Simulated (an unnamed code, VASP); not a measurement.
**SmS in two plane-wave programs**

Wanted: the spread between two codes on one cell, functional and k mesh.

Calculated with the unnamed code; plane waves, with VASP 6.6.1 beside it; zone-centre phonons at PBEsol, DFT+U.

In doubt: a part-filled 4f shell, where there is one, can sit in one of many states, so energies may not be the lowest and differences between runs may mislead; derivatives with an open 4f shell can jump between states, which bears on forces and vibrations.

## (1) Starting point

The structure is cubic, space group Fm-3m (No. 225). The conventional cell has a = 5.880 Å, b = 5.880 Å, c = 5.880 Å, α = 90.00°, β = 90.00°, γ = 90.00°. Nearest to Sm lie 6 S at 2.94 Å. Nearest to S lie 6 Sm at 2.94 Å. Farther neighbours and most contacts between anions are not listed.

## (2) VASP: zone-centre phonons, PBEsol, DFT+U

Second derivatives magnify differences that forces hide, and they need a tight electronic threshold.

Lines of VASP's logs that name or quote its potential files are left out.

INCAR

```
SYSTEM = SmS
PREC = Accurate
ENCUT = 450
EDIFF = 1E-08
NELM = 150
ISMEAR = 0
SIGMA = 0.05
LREAL = .FALSE.
ALGO = Normal
GGA = PS
NBANDS = 21
ISPIN = 2
MAGMOM = 5 0
LDAU = .TRUE.
LDAUTYPE = 2
LDAUL = 3 -1
LDAUU = 6 0
LDAUJ = 0 0
LDAUPRINT = 1
LASPH = .TRUE.
LMAXMIX = 6
AMIX = 0.2
BMIX = 1E-04
AMIX_MAG = 0.8
BMIX_MAG = 1E-04
LORBIT = 11
LWAVE = .FALSE.
LCHARG = .FALSE.
KPAR = 4
IBRION = 6
NFREE = 2
POTIM = 0.015
NSW = 1
ISIF = 2
```

POSCAR

```
SmS
1.0
    0.0000000000      2.9397575987      2.9397575987
    2.9397575987      0.0000000000      2.9397575987
    2.9397575987      2.9397575987      0.0000000000
Sm S
1 1
Direct
    0.5000000000      0.5000000000      0.5000000000
    0.0000000000      0.0000000000      0.0000000000
```

KPOINTS

```
Automatic mesh
0
Gamma
10 10 10
0 0 0
```

The projector-augmented-wave data sets are Sm and S (PBE family, release 64).

Launch:

```sh
mpirun -np 4 vasp_std
```

Numbers of over 12 decimals in the logs are rounded to 6 here.

Output:

```text
[banner, memory and clock lines left out]
running    4 mpi-ranks, on    1 nodes
 distrk:  each k-point on    1 cores,    4 groups
 distr:  one band on    1 cores,    1 groups

 POSCAR found type information on POSCAR SmS
 POSCAR found :  2 types and       2 ions
|                                                                             |
|               ----> ADVICE to this user running VASP <----                  |
|                                                                             |
|     You enforced a specific xc type in the INCAR file but a different       |
|     [... a line on the potential file left out ...]
|     I HOPE YOU KNOW WHAT YOU ARE DOING!                                     |
|                                                                             |

 LDA part: xc-table for (Slater+PW92), standard interpolation
 POSCAR, INCAR and KPOINTS ok, starting setup
 FFT: planning ... GRIDC
 FFT: planning ... GRID_SOFT
 FFT: planning ... GRID
 WAVECAR not read
 entering main loop
       N       E                     dE             d eps       ncg     rms          rms(c)
DAV:   1     0.133708546645E+03    0.13371E+03   -0.72738E+03  5300   0.347E+03
DAV:   2     0.102252957682E+02   -0.12348E+03   -0.11049E+03  5307   0.334E+02
DAV:   3    -0.764733696025E+01   -0.17873E+02   -0.17450E+02  6491   0.107E+02
DAV:   4    -0.975939693073E+01   -0.21121E+01   -0.20657E+01  7436   0.257E+01
DAV:   5    -0.986593829969E+01   -0.10654E+00   -0.10633E+00  6186   0.638E+00    0.313E+01
DAV:   6    -0.152009944221E+02   -0.53351E+01   -0.54605E+00  6685   0.313E+01    0.200E+01
DAV:   7    -0.152606539823E+02   -0.59660E-01   -0.17647E+00  5525   0.270E+01    0.128E+01
DAV:   8    -0.156426689050E+02   -0.38201E+00   -0.17661E+00  7193   0.131E+01    0.106E+01
DAV:   9    -0.167633544603E+02   -0.11207E+01   -0.13394E+00  6610   0.145E+01    0.737E+00
DAV:  10    -0.168318584021E+02   -0.68504E-01   -0.19584E-01  6687   0.101E+01    0.478E+00
DAV:  11    -0.171966957968E+02   -0.36484E+00   -0.91498E-02  6934   0.600E+00    0.599E+00
DAV:  12    -0.171899788789E+02    0.67169E-02   -0.44803E-03  6689   0.403E-01    0.636E+00
DAV:  13    -0.172905897489E+02   -0.10061E+00   -0.43587E-03  6293   0.156E+00    0.477E+00
DAV:  14    -0.172856699025E+02    0.49198E-02   -0.25238E-02  6231   0.358E+00    0.283E+00
[...]
DAV:  21    -0.172912081080E+02    0.62552E-06   -0.17906E-05  6966   0.534E-02    0.351E-01
DAV:  22    -0.172912130882E+02   -0.49802E-05   -0.73459E-06  7274   0.419E-02    0.125E-01
DAV:  23    -0.172912128402E+02    0.24804E-06   -0.27347E-06  7268   0.271E-02    0.397E-02
DAV:  24    -0.172912135395E+02   -0.69933E-06   -0.38377E-07  7246   0.444E-03    0.504E-02
DAV:  25    -0.172912138357E+02   -0.29625E-06   -0.75905E-07  6680   0.195E-02    0.991E-03
DAV:  26    -0.172912137554E+02    0.80300E-07   -0.23062E-07  7049   0.789E-03    0.181E-02
DAV:  27    -0.172912139632E+02   -0.20781E-06   -0.16417E-07  6002   0.870E-03    0.721E-03
DAV:  28    -0.172912139562E+02    0.70427E-08   -0.69807E-09  4168   0.140E-03
   1 F= -.17291214E+02 E0= -.17291083E+02  d E =-.262289E-03  mag=     6.0000
[...]
2 F= -.17290848E+02 E0= -.17290717E+02  d E =-.262419E-03  mag=     6.0000
[...]
3 F= -.17290848E+02 E0= -.17290717E+02  d E =-.262420E-03  mag=     6.0000
[...]
4 F= -.17290849E+02 E0= -.17290718E+02  d E =-.262418E-03  mag=     6.0000
 Finite differences progress:
  Degree of freedom:   2/  2
  Displacement:        1/  2
  Total:               3/  4
 bond charge predicted
       N       E                     dE             d eps       ncg     rms          rms(c)
DAV:   1    -0.172859537090E+02    0.48957E-02   -0.62133E-01  8648   0.262E+00    0.249E-01
DAV:   2    -0.172910811066E+02   -0.51274E-02   -0.53454E-02 15076   0.190E+00    0.132E-01
DAV:   3    -0.172909765772E+02    0.10453E-03   -0.76657E-04 11672   0.132E-01    0.957E-02
DAV:   4    -0.172908434971E+02    0.13308E-03   -0.66363E-04 13365   0.144E-01    0.468E-02
DAV:   5    -0.172908510059E+02   -0.75087E-05   -0.12310E-04 12281   0.576E-02    0.356E-02
DAV:   6    -0.172908528591E+02   -0.18532E-05   -0.19855E-05 15887   0.304E-02    0.237E-02
DAV:   7    -0.172908490742E+02    0.37849E-05   -0.12891E-05 13423   0.229E-02    0.762E-03
DAV:   8    -0.172908494218E+02   -0.34762E-06   -0.30999E-06 12793   0.998E-03    0.556E-03
DAV:   9    -0.172908494164E+02    0.53915E-08   -0.46836E-07 14843   0.412E-03    0.360E-03
DAV:  10    -0.172908494326E+02   -0.16209E-07   -0.11858E-07 11922   0.215E-03    0.297E-03
DAV:  11    -0.172908494337E+02   -0.10750E-08   -0.10385E-08  7985   0.105E-03
   5 F= -.17290849E+02 E0= -.17290718E+02  d E =-.262419E-03  mag=     6.0000
 Finite differences progress:
  Degree of freedom:   2/  2
  Displacement:        2/  2
  Total:               4/  4
```

From OUTCAR (step 2):

```text
ion  position               nearest neighbor table
   1  0.500  0.500  0.500-   2 2.94   2 2.94   2 2.94   2 2.94   2 2.94   2 2.94
   2  0.000  0.000  0.000-   1 2.94   1 2.94   1 2.94   1 2.94   1 2.94   1 2.94

  LATTYP: Found a face centered cubic cell.
 ALAT       =     5.8795151974

 Subroutine GETGRP returns: Found 48 space group operations
 (whereof 48 operations were pure point group operations)

The static configuration has the point symmetry O_h .

 Found     47 irreducible k-points:

   k-points           NKPTS =     47   k-points in BZ     NKDIM =     47   number of bands    NBANDS=     21

   dimension x,y,z NGX =    30 NGY =   30 NGZ =   30
   dimension x,y,z NGXF=    60 NGYF=   60 NGZF=   60

   ENCUT  =  450.0 eV  33.07 Ry    5.75 a.u.   7.19  7.19  7.19*2*pi/ulx,y,z

   NELECT =      22.0000    total number of electrons

 k-points in reciprocal lattice and weights: Automatic mesh
   0.00000000  0.00000000  0.00000000       0.001
   0.10000000  0.00000000  0.00000000       0.008
   0.20000000  0.00000000  0.00000000       0.008
   0.30000000  0.00000000  0.00000000       0.008
   0.40000000  0.00000000  0.00000000       0.008
   0.50000000  0.00000000  0.00000000       0.004
   0.10000000  0.10000000  0.00000000       0.006
   0.20000000  0.10000000  0.00000000       0.024
   0.30000000  0.10000000  0.00000000       0.024
[...]
-0.30000000  0.40000000  0.20000000       0.024
  -0.30000000  0.50000000  0.20000000       0.012

atom =   1  type =  1  l = 3

 onsite density matrix

spin component  1

  0.9585  0.0000 -0.0077  0.0000  0.0000 -0.0000  0.0000
  0.0000  0.0003  0.0000 -0.0000 -0.0000 -0.0000  0.0000
 -0.0077  0.0000  0.9625 -0.0000  0.0000 -0.0000  0.0000
  0.0000 -0.0000 -0.0000  0.9526 -0.0000  0.0000  0.0000
  0.0000 -0.0000  0.0000 -0.0000  0.9625  0.0000  0.0077
 -0.0000 -0.0000 -0.0000  0.0000  0.0000  0.9685  0.0000
  0.0000  0.0000  0.0000  0.0000  0.0077  0.0000  0.9585

spin component  2

  0.0023 -0.0000  0.0011  0.0000  0.0000 -0.0000  0.0000
 -0.0000  0.0000 -0.0000  0.0000 -0.0000  0.0000  0.0000
  0.0011 -0.0000  0.0017 -0.0000  0.0000  0.0000 -0.0000
  0.0000  0.0000 -0.0000  0.0031  0.0000 -0.0000  0.0000
  0.0000 -0.0000  0.0000  0.0000  0.0017 -0.0000 -0.0011
 -0.0000  0.0000  0.0000 -0.0000 -0.0000  0.0009  0.0000
  0.0000  0.0000 -0.0000  0.0000 -0.0011  0.0000  0.0023

 occupancies and eigenvectors

  o =  0.0000  v =  0.0000  0.0000  0.0000  0.0000  0.0000  0.0000  0.0000  0.0000 -1.0000 -0.0000 -0.0000  0.0000  0.0000 -0.0000      0.0000  0.0000  0.0000  0.0000  0.0000  0.0000  0.0000  0.0000  0.0000  0.0000  0.0000  0.0000  0.0000  0.0000
  o =  0.0003  v =  0.0000 -1.0000  0.0000 -0.0000  0.0000 -0.0000  0.0000  0.0000  0.0000  0.0000  0.0000  0.0000  0.0000  0.0000      0.0000  0.0000  0.0000  0.0000  0.0000  0.0000  0.0000  0.0000  0.0000  0.0000  0.0000  0.0000  0.0000  0.0000
  o =  0.0009  v =  0.0000  0.0000  0.0000  0.0000  0.0000  0.0000  0.0000 -0.0000 -0.0000  0.0000  0.0000  0.7906  0.0000  0.6124      0.0000  0.0000  0.0000  0.0000  0.0000  0.0000  0.0000  0.0000  0.0000  0.0000  0.0000  0.0000  0.0000  0.0000
[...]
8       1.5488      1.00000
      9       3.1492      1.00000
     10       3.1492      1.00000
     11       3.1492      1.00000
     12       4.0662      0.00222
     13       4.0662      0.00222
     14       4.0663      0.00220
     15       5.6016      0.00000
     16       5.6025      0.00000
    ...

 k-point     2 :       0.1000    0.0000    0.0000
  band No.  band energies     occupation
    ...
     10       3.1308      1.00000
     11       3.1496      1.00000
     12       3.8656      0.99765
     13       3.9193      0.90457
     14       3.9199      0.90178
     15       5.6348      0.00000
     16       5.8071      0.00000
     17       5.8074      0.00000
     18       6.2245      0.00000
     19       6.9714      0.00000
    ...

 k-point     3 :       0.2000    0.0000    0.0000
  band No.  band energies     occupation
    ...
     10       3.0897      1.00000
     11       3.1509      1.00000
     12       3.6314      1.00000
     13       3.6988      1.00000
     14       3.6990      1.00000
     15       5.7868      0.00000
     16       6.3382      0.00000
     17       6.3383      0.00000
     18       7.3552      0.00000
     19       7.9836      0.00000
    ...

 k-point     4 :       0.3000    0.0000    0.0000
  band No.  band energies     occupation
    ...
     10       3.0489      1.00000
     11       3.1526      1.00000
     12       3.4935      1.00000
     13       3.5574      1.00000
     14       3.5575      1.00000
     15       6.1700      0.00000
     16       7.1137      0.00000
     17       7.1137      0.00000
     18       8.4052      0.00000
     19       9.0273      0.00000
    ...

 k-point     5 :       0.4000    0.0000    0.0000
  band No.  band energies     occupation
    ...
     10       3.0216      1.00000
     11       3.1539      1.00000
     12       3.4275      1.00000
     13       3.4878      1.00000
     14       3.4878      1.00000
     15       6.8120      0.00000
     16       7.9896      0.00000
     17       7.9897      0.00000
     18       8.5360      0.00000
     19       9.1824      0.00000
    ...

 k-point     6 :       0.5000    0.0000    0.0000
  band No.  band energies     occupation
    ...
     10       3.0122      1.00000
     11       3.1544      1.00000
     12       3.4087      1.00000
     13       3.4672      1.00000
     14       3.4673      1.00000
     15       7.4507      0.00000
     16       7.9970      0.00000
     17       8.4776      0.00000
     18       8.4777      0.00000
     19       9.2441      0.00000
    ...

 spin component 2
 k-point     1 :       0.0000    0.0000    0.0000
  band No.  band energies     occupation
    ...
      4     -12.3413      1.00000
      5      -8.9961      1.00000
      6       1.9821      1.00000
      7       1.9821      1.00000
      8       1.9823      1.00000
      9       6.1235      0.00000
     10       6.2004      0.00000
     11       6.2009      0.00000
     12       6.2009      0.00000
     13       7.3184      0.00000
    ...

  Total        0.0021465     -0.0034786     -0.0034786      0.0000000      0.0000000      0.0000000
  in kB        0.0676817     -0.1096874     -0.1096874      0.0000000      0.0000000      0.0000000
  external PRESSURE =      -0.0505644 kB  Pullay stress =       0.0000000 kB

  energy-cutoff  :      450.00
  volume of cell :       50.81
      direct lattice vectors                 reciprocal lattice vectors
     0.000000000  2.939757599  2.939757599    -0.170082050  0.170082050  0.170082050
     2.939757599  0.000000000  2.939757599     0.170082050 -0.170082050  0.170082050
     2.939757599  2.939757599  0.000000000     0.170082050  0.170082050 -0.170082050

 POSITION                                       TOTAL-FORCE (eV/Angst)
 -----------------------------------------------------------------------------------
      2.93976      2.93976      2.93976        -0.048649      0.000000      0.000000
     -0.01500      0.00000      0.00000         0.048649      0.000000      0.000000
 -----------------------------------------------------------------------------------
    total drift:                               -0.000018     -0.000000     -0.000000

  FREE ENERGIE OF THE ION-ELECTRON SYSTEM (eV)
  ---------------------------------------------------
  free  energy   TOTEN  =       -17.2908494337 eV

  energy  without entropy=      -17.2905870151  energy(sigma->0) =      -17.29071822

 Eigenvectors and eigenvalues of the dynamical matrix
 ----------------------------------------------------

   1 f  =    5.475721 THz    34.404971 2PiTHz  182.650397 cm-1    22.645753 meV
             X         Y         Z           dx          dy          dz
      2.939758  2.939758  2.939758     0.419188   -0.000000   -0.000000
      0.000000  0.000000  0.000000    -0.907900    0.000000   -0.000000

   2 f  =    5.475721 THz    34.404971 2PiTHz  182.650397 cm-1    22.645753 meV
             X         Y         Z           dx          dy          dz
      2.939758  2.939758  2.939758     0.000000   -0.250575    0.336051
      0.000000  0.000000  0.000000     0.000000    0.542709   -0.727838

   3 f  =    5.475721 THz    34.404971 2PiTHz  182.650397 cm-1    22.645753 meV
             X         Y         Z           dx          dy          dz
      2.939758  2.939758  2.939758     0.000000    0.336051    0.250575
      0.000000  0.000000  0.000000    -0.000000   -0.727838   -0.542709

   4 f/i=    0.000410 THz     0.002574 2PiTHz    0.013664 cm-1     0.001694 meV
             X         Y         Z           dx          dy          dz
      2.939758  2.939758  2.939758     0.000000   -0.157127   -0.894199
      0.000000  0.000000  0.000000     0.000000   -0.072548   -0.412862

   5 f/i=    0.000410 THz     0.002574 2PiTHz    0.013664 cm-1     0.001694 meV
             X         Y         Z           dx          dy          dz
      2.939758  2.939758  2.939758     0.902911   -0.093607    0.016449
      0.000000  0.000000  0.000000     0.416885   -0.043220    0.007594

   6 f/i=    0.000410 THz     0.002574 2PiTHz    0.013664 cm-1     0.001694 meV
             X         Y         Z           dx          dy          dz
      2.939758  2.939758  2.939758    -0.095042   -0.889286    0.156264
      0.000000  0.000000  0.000000    -0.043882   -0.410594    0.072149

 ELASTIC MODULI CONTR FROM IONIC RELAXATION (kBar)
 Direction    XX          YY          ZZ          XY          YZ          ZX
 --------------------------------------------------------------------------------
 XX           0.0000      0.0000      0.0000      0.0000      0.0000      0.0000
 YY           0.0000      0.0000      0.0000      0.0000      0.0000      0.0000
 ZZ           0.0000      0.0000      0.0000      0.0000      0.0000      0.0000
 XY           0.0000      0.0000      0.0000      0.0000      0.0000      0.0000
 YZ           0.0000      0.0000      0.0000      0.0000      0.0000      0.0000
 ZX           0.0000      0.0000      0.0000      0.0000      0.0000      0.0000
 --------------------------------------------------------------------------------

 total charge
# of ion       s       p       d       f       tot
--------------------------------------------------
    1        2.021   5.678   0.287   5.767  13.753
    2        1.314   2.429   0.000   0.000   3.743
--------------------------------------------------
tot          3.335   8.107   0.287   5.767  17.496

 magnetization (x)
# of ion       s       p       d       f       tot
--------------------------------------------------
    1       -0.017  -0.087   0.061   5.744   5.701
    2       -0.007  -0.065   0.000   0.000  -0.073
--------------------------------------------------
tot         -0.024  -0.153   0.061   5.744   5.629

[... 5 further parts left out ...]
```

The last energy, forces, stress and levels in OUTCAR belong to the last displaced cell, not to the cell of POSCAR. DFT+U on an f shell has many metastable occupations, and no search among them was made.

(Part 1 of 2 ends here.)

[Lines on the potential files, build, host, timing and source positions are cut from VASP's logs without a mark.]

[Logs are printed without paths, hosts, clocks, repeated set-up lines and the standing remarks that a program may print on its own settings, such as how far it seeks lower states.]

[Hosts, paths, dates, database ids (printed as entryN), source tags and the programs' standing remarks are cut or masked in the printed files.]
